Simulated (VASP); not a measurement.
# Vibrations of ZnGeP2: a test of the settings

How far do the zone-centre frequencies of ZnGeP2 depend on the numerical settings? The starting structure is a cell with measured lattice constants from the literature and the atomic positions of a computed structure of the Materials Project.

Program: VASP 6.6.1. Level of theory: Kohn-Sham DFT with plane waves and PAW; LDA. Results are calculated unless marked as measured.

### 1. The structure

The structure is tetragonal, space group I-42d (No. 122). The conventional cell has a = 5.465 Å, b = 5.465 Å, c = 10.771 Å, α = 90.00°, β = 90.00°, γ = 90.00°. Ge has 4 P at 2.34 Å nearest. Nearest to Zn lie 4 P at 2.37 Å. P has 2 Ge at 2.34 Å and 2 Zn at 2.37 Å nearest. Farther neighbours are not listed.

### 2. Reference modes

The cell comes from a relaxation at this level, not shown (153.51 Å³).

The input, INCAR:

```
SYSTEM = ZnGeP2
PREC = Accurate
ENCUT = 450
EDIFF = 1E-08
NELM = 100
ISMEAR = 0
SIGMA = 0.03
LREAL = .FALSE.
ALGO = Normal
GGA = CA
NBANDS = 44
LORBIT = 11
LWAVE = .FALSE.
LCHARG = .FALSE.
KPAR = 8
IBRION = 6
NFREE = 2
POTIM = 0.015
NSW = 1
ISIF = 2
```

The input, POSCAR:

```
ZnGeP2
1.0
   -2.6877592822      2.6877592822      5.3122979170
    2.6877592822     -2.6877592822      5.3122979170
    2.6877592822      2.6877592822     -5.3122979170
Ge Zn P
2 2 4
Direct
    0.5000000000      0.5000000000      0.0000000000
    0.2500000000      0.7500000000      0.5000000000
    0.0000000000      0.0000000000      0.0000000000
    0.7500000000      0.2500000000      0.5000000000
    0.6242179803      0.1250000000      0.9992179803
    0.3750000000      0.3757820197      0.5007820197
    0.8750000000      0.8742179803      0.4992179803
    0.1257820197      0.6250000000      0.0007820197
```

The input, KPOINTS:

```
Automatic mesh
0
Gamma
6 6 6
0 0 0
```

Potentials, in the order of the species: Ge_d, Zn and P (LDA family, release 64).

Launch:

```console
$ mpirun -np 8 vasp_std
```

The log of the run:

```text
[banner, memory and clock lines left out]
running    8 mpi-ranks, on    1 nodes
 distrk:  each k-point on    1 cores,    8 groups
 distr:  one band on    1 cores,    1 groups

 POSCAR found type information on POSCAR GeZnP
 POSCAR found :  3 types and       8 ions
|                                                                             |
|           W    W    AA    RRRRR   N    N  II  N    N   GGGG   !!!           |
|           W    W   A  A   R    R  NN   N  II  NN   N  G    G  !!!           |
|           W    W  A    A  R    R  N N  N  II  N N  N  G       !!!           |
|           W WW W  AAAAAA  RRRRR   N  N N  II  N  N N  G  GGG   !            |
|           WW  WW  A    A  R   R   N   NN  II  N   NN  G    G                |
|           W    W  A    A  R    R  N    N  II  N    N   GGGG   !!!           |
|                                                                             |
|     For optimal performance we recommend to set                             |
|       NCORE = 2 up to number-of-cores-per-socket                            |
|     NCORE specifies how many cores store one orbital (NPAR=cpu/NCORE).      |
|     This setting can greatly improve the performance of VASP for DFT.       |
|     The default, NCORE=1 might be grossly inefficient on modern             |
|     multi-core architectures or massively parallel machines. Do your        |
|     Unfortunately you need to use the default for GW and RPA                |
|     calculations (for HF NCORE is supported but not extensively tested      |
|     yet).                                                                   |
|                                                                             |

 LDA part: xc-table for (Slater(with rela. corr.)+CA(PZ))
 , standard interpolation
 POSCAR, INCAR and KPOINTS ok, starting setup
 FFT: planning ... GRIDC
 FFT: planning ... GRID_SOFT
 FFT: planning ... GRID
 WAVECAR not read
 entering main loop
       N       E                     dE             d eps       ncg     rms          rms(c)
DAV:   1     0.653093636394E+03    0.65309E+03   -0.31060E+04  3160   0.281E+03
DAV:   2     0.784173545219E+02   -0.57468E+03   -0.55770E+03  2640   0.766E+02
DAV:   3    -0.340422613887E+02   -0.11246E+03   -0.11045E+03  2904   0.198E+02
DAV:   4    -0.412206243144E+02   -0.71784E+01   -0.71469E+01  3232   0.559E+01
DAV:   5    -0.413852690971E+02   -0.16464E+00   -0.16448E+00  3140   0.911E+00    0.114E+01
DAV:   6    -0.400839790175E+02    0.13013E+01   -0.35095E+00  3560   0.374E+01    0.774E+00
DAV:   7    -0.399905364499E+02    0.93443E-01   -0.25609E+00  3156   0.912E+00    0.338E+00
DAV:   8    -0.399635312102E+02    0.27005E-01   -0.99377E-02  3164   0.209E+00    0.138E+00
DAV:   9    -0.399567544134E+02    0.67768E-02   -0.27905E-02  3248   0.972E-01    0.190E-01
DAV:  10    -0.399567170630E+02    0.37350E-04   -0.26307E-03  3140   0.490E-01    0.105E-01
DAV:  11    -0.399567392459E+02   -0.22183E-04   -0.33955E-04  3184   0.183E-01    0.589E-02
DAV:  12    -0.399567458270E+02   -0.65810E-05   -0.98178E-05  3144   0.161E-01    0.103E-02
DAV:  13    -0.399567436853E+02    0.21417E-05   -0.18635E-05  3332   0.621E-02    0.546E-03
DAV:  14    -0.399567440018E+02   -0.31655E-06   -0.48409E-06  3816   0.121E-02    0.275E-03
DAV:  15    -0.399567439289E+02    0.72878E-07   -0.98272E-07  3348   0.107E-02    0.751E-04
DAV:  16    -0.399567439154E+02    0.13544E-07   -0.13409E-07  3104   0.434E-03    0.345E-04
DAV:  17    -0.399567439175E+02   -0.21100E-08   -0.13020E-08  1716   0.730E-04
   1 F= -.39956744E+02 E0= -.39956744E+02  d E =-.253806E-15
[... from here on, the cycles between the ionic steps are left out ...]
   2 F= -.39955284E+02 E0= -.39955284E+02  d E =-.217220E-15
   3 F= -.39955284E+02 E0= -.39955284E+02  d E =-.217520E-15
   4 F= -.39955254E+02 E0= -.39955254E+02  d E =-.133068E-15
   5 F= -.39955254E+02 E0= -.39955254E+02  d E =-.131371E-15
   6 F= -.39955838E+02 E0= -.39955838E+02  d E =-.239067E-15
   7 F= -.39955838E+02 E0= -.39955838E+02  d E =-.239941E-15
   8 F= -.39955804E+02 E0= -.39955804E+02  d E =-.319244E-16
   9 F= -.39955804E+02 E0= -.39955804E+02  d E =-.319201E-16
  10 F= -.39955368E+02 E0= -.39955368E+02  d E =-.162161E-15
  11 F= -.39955368E+02 E0= -.39955368E+02  d E =-.161329E-15
  12 F= -.39955374E+02 E0= -.39955374E+02  d E =-.466705E-14
  13 F= -.39955339E+02 E0= -.39955339E+02  d E =-.180888E-17
  14 F= -.39955369E+02 E0= -.39955369E+02  d E =-.496961E-16
 Finite differences progress:
  Degree of freedom:   7/  7
  Displacement:        1/  2
  Total:              13/ 14
 bond charge predicted
       N       E                     dE             d eps       ncg     rms          rms(c)
DAV:   1    -0.399537301356E+02    0.16391E-02   -0.27533E-01 11516   0.184E+00    0.234E-01
DAV:   2    -0.399554822907E+02   -0.17522E-02   -0.20122E-02 11856   0.745E-01    0.106E-01
DAV:   3    -0.399553853058E+02    0.96985E-04   -0.52262E-04 13976   0.237E-01    0.595E-02
DAV:   4    -0.399553688458E+02    0.16460E-04   -0.16079E-04 12372   0.784E-02    0.172E-02
DAV:   5    -0.399553692255E+02   -0.37972E-06   -0.22467E-05 11988   0.110E-01    0.116E-02
DAV:   6    -0.399553693473E+02   -0.12185E-06   -0.35889E-06 11972   0.352E-02    0.607E-03
DAV:   7    -0.399553692628E+02    0.84505E-07   -0.87352E-07 11436   0.825E-03    0.277E-03
DAV:   8    -0.399553692573E+02    0.54933E-08   -0.20320E-07 11772   0.408E-03    0.472E-04
DAV:   9    -0.399553692562E+02    0.11096E-08   -0.35035E-08  8140   0.635E-03
  15 F= -.39955369E+02 E0= -.39955369E+02  d E =-.499164E-16
 Finite differences progress:
  Degree of freedom:   7/  7
  Displacement:        2/  2
  Total:              14/ 14
```

Elapsed: 16 min, on 8 MPI ranks of Intel Xeon 6975P-C (Granite Rapids), shared host; peak memory 7.7 GiB; 2.1 h of CPU time.

Lines that name or quote the potential files are left out of all logs, and their timing lines are given in words.

(Continued in part 2 of 3.)

[Lines on the potential files, build, host, timing and source positions are cut from VASP's logs without a mark.]

[Logs are printed without paths, hosts, clocks, repeated set-up lines and the standing remarks that a program may print on its own settings, such as how far it seeks lower states.]

[Hosts, paths, dates, database ids (printed as entryN), source tags and the programs' standing remarks are cut or masked in the printed files.]
